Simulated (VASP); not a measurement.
# GePd (Pnma) in VASP: notebook

The runs below take GePd through single point, with PBEsol.

Everything below comes from runs of VASP 6.6.1. Logs are shortened: lines on timing, memory, paths and dates and some standing lists are left out, and cuts for length are marked.

### Step 1. The cell of the first run

The structure is orthorhombic, space group Pnma (No. 62). The conventional cell has a = 5.782 Å, b = 3.481 Å, c = 6.259 Å, α = 90.00°, β = 90.00°, γ = 90.00°. Within 3.1 Å of Ge (site symmetry m) lie 6 Pd at 2.36 to 2.77 Å and 2 Ge at 2.96 Å. Pd (site symmetry m) has 6 Ge at 2.36 to 2.77 Å and 4 Pd at 2.71 to 3.08 Å within 3.1 Å.

### Step 2. Single point, PBEsol

Input file INCAR:

```
SYSTEM = GePd
PREC     = Accurate       ! precision mode
ENCUT    = 520            ! plane-wave cutoff, eV
EDIFF    = 1E-7           ! SCF threshold, eV
ISMEAR   = 0              ! smearing method
SIGMA    = 0.1            ! smearing width, eV
LREAL    = .FALSE.        ! projectors in reciprocal space
LASPH    = .TRUE.         ! aspherical terms in the spheres
NELM     = 80             ! most SCF steps
ALGO     = Normal         ! electronic algorithm
ISIF     = 2              ! what is computed and relaxed
LWAVE    = .FALSE.        ! write WAVECAR
LCHARG   = .FALSE.        ! write CHGCAR
GGA      = PS             ! functional
NBANDS   = 58             ! bands
```

Input file KPOINTS:

```
Automatic mesh
0
G
  6 10 6
  0 0 0
```

Input file POSCAR:

```
GePd
1.0
    5.7820000000      0.0000000000      0.0000000000
    0.0000000000      3.4810000000      0.0000000000
    0.0000000000      0.0000000000      6.2590000000
Ge Pd
4 4
Direct
    0.8100000000      0.7500000000      0.5750000000
    0.1900000000      0.2500000000      0.4250000000
    0.6900000000      0.2500000000      0.0750000000
    0.3100000000      0.7500000000      0.9250000000
    0.9950000000      0.7500000000      0.1660000000
    0.0050000000      0.2500000000      0.8340000000
    0.5050000000      0.2500000000      0.6660000000
    0.4950000000      0.7500000000      0.3340000000
```

Potentials or basis: VASP PAW PBE potentials, release 64 (Ge_d, Pd).

Launch:

```sh
cat potpaw_PBE.64/Ge_d/POTCAR potpaw_PBE.64/Pd/POTCAR > POTCAR
mpirun -np 1 vasp_std > vasp.out
```

OUTCAR:

```text
SYSTEM = GePd
   PREC = Accurate
   ENCUT = 520
   EDIFF = 1E-7
   ISMEAR = 0
   LREAL = .FALSE.
   LASPH = .TRUE.
   NELM = 80
   ISIF = 2
   GGA = PS

 ion  position               nearest neighbor table
   1  0.810  0.750  0.575-   8 2.36   7 2.54   7 2.54   6 2.63   6 2.63   5 2.77
   2  0.190  0.250  0.425-   7 2.36   8 2.54   8 2.54   5 2.63   5 2.63   6 2.77
   3  0.690  0.250  0.075-   6 2.36   5 2.54   5 2.54   8 2.63   8 2.63   7 2.77
   4  0.310  0.750  0.925-   5 2.36   6 2.54   6 2.54   7 2.63   7 2.63   8 2.77
   5  0.995  0.750  0.166-   4 2.36   3 2.54   3 2.54   2 2.63   2 2.63   6 2.71   6 2.71   1 2.77
                             8 3.08   8 3.08
   6  0.005  0.250  0.834-   3 2.36   4 2.54   4 2.54   1 2.63   1 2.63   5 2.71   5 2.71   2 2.77
                             7 3.08   7 3.08
   7  0.505  0.250  0.666-   2 2.36   1 2.54   1 2.54   4 2.63   4 2.63   8 2.71   8 2.71   3 2.77
                             6 3.08   6 3.08
   8  0.495  0.750  0.334-   1 2.36   2 2.54   2 2.54   3 2.63   3 2.63   7 2.71   7 2.71   4 2.77
                             5 3.08   5 3.08

  LATTYP: Found a simple orthorhombic cell.
 ALAT       =     3.4810000000
 B/A-ratio  =     1.6610169492
 C/A-ratio  =     1.7980465384

  Lattice vectors:

 A1 = (   0.0000000000,  -3.4810000000,   0.0000000000)
 A2 = (   5.7820000000,   0.0000000000,   0.0000000000)
 A3 = (   0.0000000000,   0.0000000000,   6.2590000000)

Analysis of symmetry for initial positions (statically):
=====================================================================
 Subroutine PRICEL returns:
 Original cell was already a primitive cell.

 Routine SETGRP: Setting up the symmetry group for a
 simple orthorhombic supercell.

 Subroutine GETGRP returns: Found  8 space group operations
 (whereof  2 operations were pure point group operations)
 out of a pool of  8 trial point group operations.

The static configuration has the point symmetry S_2 .
 The point group associated with its full space group is D_2h.

Analysis of symmetry for dynamics (positions and initial velocities):
=====================================================================
 Subroutine PRICEL returns:
 Original cell was already a primitive cell.

 Routine SETGRP: Setting up the symmetry group for a
 simple orthorhombic supercell.

 Subroutine GETGRP returns: Found  8 space group operations
 (whereof  2 operations were pure point group operations)
 out of a pool of  8 trial point group operations.

The dynamic configuration has the point symmetry S_2 .
 The point group associated with its full space group is D_2h.

 Subroutine INISYM returns: Found  8 space group operations
 (whereof  2 operations are pure point group operations),
 and found     1 'primitive' translations

----------------------------------------------------------------------------------------

                                     Primitive cell

  volume of cell :     125.9758

  direct lattice vectors                    reciprocal lattice vectors
     5.782000000  0.000000000  0.000000000     0.172950536  0.000000000  0.000000000
     0.000000000  3.481000000  0.000000000     0.000000000  0.287273772  0.000000000
     0.000000000  0.000000000  6.259000000     0.000000000  0.000000000  0.159769931

  length of vectors
     5.782000000  3.481000000  6.259000000     0.172950536  0.287273772  0.159769931

  position of ions in fractional coordinates (direct lattice)
     0.810000000  0.750000000  0.575000000
     0.190000000  0.250000000  0.425000000
     0.690000000  0.250000000  0.075000000
     0.310000000  0.750000000  0.925000000
     0.995000000  0.750000000  0.166000000
     0.005000000  0.250000000  0.834000000
     0.505000000  0.250000000  0.666000000
     0.495000000  0.750000000  0.334000000

  ion indices of the primitive-cell ions
   primitive index   ion index
                 1           1
                 2           2
                 3           3
                 4           4
                 5           5
                 6           6
                 7           7
                 8           8

----------------------------------------------------------------------------------------

 KPOINTS: Automatic mesh

Automatic generation of k-mesh.
 Grid dimensions read from file:
 generate k-points for:    6   10    6

 Generating k-lattice:

  Cartesian coordinates                     Fractional coordinates (reciprocal lattice)
     0.028825089  0.000000000  0.000000000     0.166666667  0.000000000  0.000000000
     0.000000000  0.028727377  0.000000000     0.000000000  0.100000000  0.000000000
     0.000000000  0.000000000  0.026628322     0.000000000  0.000000000  0.166666667

  Length of vectors
     0.028825089  0.028727377  0.026628322

  Shift w.r.t. Gamma in fractional coordinates (k-lattice)
     0.000000000  0.000000000  0.000000000

 Subroutine IBZKPT returns following result:
 ===========================================

 Found     96 irreducible k-points:

 Following reciprocal coordinates:
            Coordinates               Weight
  0.000000  0.000000  0.000000      1.000000
  0.166667  0.000000  0.000000      2.000000
  0.333333  0.000000  0.000000      2.000000
  0.500000  0.000000  0.000000      1.000000
  0.000000  0.100000  0.000000      2.000000
  0.166667  0.100000  0.000000      4.000000
[... 16 lines left out ...]
  0.333333  0.500000  0.000000      2.000000
  0.500000  0.500000  0.000000      1.000000
 [... further k-points ...]
   k-points           NKPTS =     96   k-points in BZ     NKDIM =     96   number of bands    NBANDS=     58
   number of dos      NEDOS =    301   number of ions     NIONS =      8
   total plane-waves  NPLWV =  64512
   dimension x,y,z NGX =    48 NGY =   28 NGZ =   48
   dimension x,y,z NGXF=    96 NGYF=   56 NGZF=   96
   ions per type =               4   4
   NGX,Y,Z   is equivalent  to a cutoff of  13.80, 13.37, 12.75 a.u.
   NGXF,Y,Z  is equivalent  to a cutoff of  27.60, 26.74, 25.50 a.u.
 SYSTEM =  GePd
   PREC   = accura    normal or accurate (medium, high low for compatibility)
   ISTART =      0    job   : 0-new  1-cont  2-samecut
   ICHARG =      2    charge: 1-file 2-atom 10-const
   ISPIN  =      1    spin polarized calculation?
   LNONCOLLINEAR =      F non collinear calculations
   LSORBIT =      F    spin-orbit coupling
   LASPH  =      T    aspherical Exc in radial PAW
   ENCUT  =  520.0 eV  38.22 Ry    6.18 a.u.  10.75  6.47 11.64*2*pi/ulx,y,z
   NELM   =     80;   NELMIN=  2; NELMDL= -5     # of ELM steps
   EDIFF  = 0.1E-06   stopping-criterion for ELM
   LREAL  =      F    real-space projection
   EDIFFG = 0.1E-05   stopping-criterion for IOM
   NSW    =      0    number of steps for IOM
   IBRION =     -1    ionic relax: 0-MD 1-quasi-New 2-CG
   NFREE  =      0    steps in history (QN), initial steepest desc. (CG)
   ISIF   =      2    stress and relaxation
   ISYM   =      2    0-nonsym 1-usesym 2-fastsym
   POTIM  = 0.5000    time-step for ionic-motion
   TEBEG  =    0.0;   TEEND  =   0.0 temperature during run
   PSTRESS=    0.0 pullay stress
   NELECT =      96.0000    total number of electrons
   NUPDOWN=      -1.0000    fix difference up-down
   EMIN   =  10.00;   EMAX   =-10.00  energy-range for DOS
   EFERMI =   0.00;   METHOD = LEGACY
   ISMEAR =     0;   SIGMA  =   0.10  broadening in eV -4-tet -1-fermi 0-gaus
   EFERMI_NEDOS =   21; number of points for ismear=-14 and -15
   IALGO  =     38    algorithm
   IMIX   =      4    mixing-type and parameters
     AMIX     =   0.40;   BMIX     =  1.00
     AMIX_MAG =   1.60;   BMIX_MAG =  1.00
  volume/ion in A,a.u.               =      15.75       106.27
  Fermi-wavevector in a.u.,A,eV,Ry     =   1.495327  2.825759 30.422672  2.236003
  Thomas-Fermi vector in A             =   2.607486
   LORBIT       =      0    0 simple, 1 ext, 2 COOP (PROOUT), +10 PAW based schemes
   GGA     = PS    functional components
   LHFCALC =     F    Hartree Fock is set to
   AEXX    =    0.0000 exact exchange contribution
   IVDW    =     0    specifies the selected vdW correction
   LEPSILON=     F    determine dielectric tensor
   LRPA    =     F    only Hartree local field effects (RPA)
 non-spin polarized calculation
 Gauss-broadening in eV      SIGMA  =   0.10
  energy-cutoff  :      520.00
  volume of cell :      125.98
 maximum number of plane-waves:      3423
 NGX is ok and might be reduce to    48
   NGX = 21   NGY = 13   NGZ = 23

 number of electron      96.0000012 magnetization

 Free energy of the ion-electron system (eV)
  ---------------------------------------------------
  ext. energy  EPLUGINS =         0.00000000
  ---------------------------------------------------
  free energy    TOTEN  =       -46.98147659 eV

  energy without entropy =      -46.97277967  energy(sigma->0) =      -46.97712813

 E-fermi :   9.2504     XC(G=0): -12.5827

 val. band max:        9.2283405604   @ k =   0.3333   0.3000   0.3333
 cond. band min:       9.2581158990   @ k =   0.3333   0.3000   0.1667
 fundamental gap:      0.0297753386
 Fermi energy:         9.2504162802

 k-point     1 :       0.0000    0.0000    0.0000
  band No.  band energies     occupation
      1     -15.6604      2.00000
      2     -15.6554      2.00000
      3     -15.6447      2.00000
      4     -15.6399      2.00000
      5     -15.6185      2.00000
      6     -15.6137      2.00000
[... 50 lines left out ...]
     57      15.4705      0.00000
     58      15.6316      0.00000

 k-point     2 :       0.1667    0.0000    0.0000
  band No.  band energies     occupation
      1     -15.6601      2.00000
      2     -15.6558      2.00000
      3     -15.6440      2.00000
      4     -15.6398      2.00000
      5     -15.6194      2.00000
      6     -15.6143      2.00000
[... 50 lines left out ...]
     57      15.0779      0.00000
     58      15.8557      0.00000

 k-point     3 :       0.3333    0.0000    0.0000
  band No.  band energies     occupation
      1     -15.6593      2.00000
      2     -15.6568      2.00000
      3     -15.6423      2.00000
      4     -15.6399      2.00000
      5     -15.6194      2.00000
      6     -15.6154      2.00000
[... 1216 lines left out ...]
      3     -15.6453      2.00000
      4     -15.6453      2.00000
      5     -15.6189      2.00000
      6     -15.6189      2.00000
[... 50 lines left out ...]
     57      15.8335      0.00000
     58      15.9969      0.00000

 k-point    24 :       0.5000    0.5000    0.0000
  band No.  band energies     occupation
      1     -15.6459      2.00000
      2     -15.6459      2.00000
      3     -15.6459      2.00000
      4     -15.6459      2.00000
      5     -15.6160      2.00000
      6     -15.6160      2.00000
[... 50 lines left out ...]
     57      15.8375      0.00000
     58      15.8375      0.00000

 [... further k-points ...]
[... 5 lines left out ...]
  --------------------------------------------------------------------------------------
  -------------------------------------------------------------------------------------
  Total        3.4597932      2.1639785      3.5302930      0.0000000      0.0000000      0.0000000
  in kB       44.0021264     27.5217768     44.8987527      0.0000000      0.0000000      0.0000000
  external PRESSURE =      38.8075520 kB  Pullay stress =       0.0000000 kB

 VOLUME and BASIS-vectors are now :
 -----------------------------------------------------------------------------
  energy-cutoff  :      520.00
  volume of cell :      125.98
      direct lattice vectors                 reciprocal lattice vectors
     5.782000000  0.000000000  0.000000000     0.172950536  0.000000000  0.000000000
     0.000000000  3.481000000  0.000000000     0.000000000  0.287273772  0.000000000
     0.000000000  0.000000000  6.259000000     0.000000000  0.000000000  0.159769931

 POSITION                                       TOTAL-FORCE (eV/Angst)
 -----------------------------------------------------------------------------------
      4.68342      2.61075      3.59893         1.136186      0.000000      0.490823
      1.09858      0.87025      2.66007        -1.136186      0.000000     -0.490823
      3.98958      0.87025      0.46943        -1.136186     -0.000000      0.490823
      1.79242      2.61075      5.78957         1.136186     -0.000000     -0.490823
      5.75309      2.61075      1.03899        -0.205313      0.000000      2.245408
      0.02891      0.87025      5.22001         0.205313     -0.000000     -2.245408
      2.91991      0.87025      4.16849         0.205313      0.000000      2.245408
      2.86209      2.61075      2.09051        -0.205313      0.000000     -2.245408
 -----------------------------------------------------------------------------------
    total drift:                                0.000000      0.000000      0.000000

  FREE ENERGIE OF THE ION-ELECTRON SYSTEM (eV)
  ---------------------------------------------------
  free  energy   TOTEN  =       -46.9814765877 eV

  energy  without entropy=      -46.9727796681  energy(sigma->0) =      -46.97712813
```

It took 19 min on 1 thread of Intel Xeon 8259CL, shared host; peak memory 0.61 GiB.

What came out:

| Item | Value |
| --- | --- |
| Free energy | -46.9815 eV |
| Pressure | 3.9 GPa |
| Largest force | 2.255 eV/Å |
| Band gap on the k mesh | zero (bands 48 and 49 overlap by 1.78 eV) |

Forces on the atoms (eV/Å):
```
Ge   1.136  0.000  0.491
Ge  -1.136  0.000 -0.491
Ge  -1.136  0.000  0.491
Ge   1.136  0.000 -0.491
Pd  -0.205  0.000  2.245
Pd   0.205  0.000 -2.245
Pd   0.205  0.000  2.245
Pd  -0.205  0.000 -2.245
```

Stress tensor (GPa, compression positive):
```
4.40 0.00 0.00
0.00 2.75 0.00
0.00 0.00 4.49
```

Caveat: the cell stands under pressure; the PAW data sets were made with another functional, which shifts forces and pressure a little.

[end of part 1 of 2]

The gap in the log of VASP goes by the Fermi energy; the results here count the filled bands.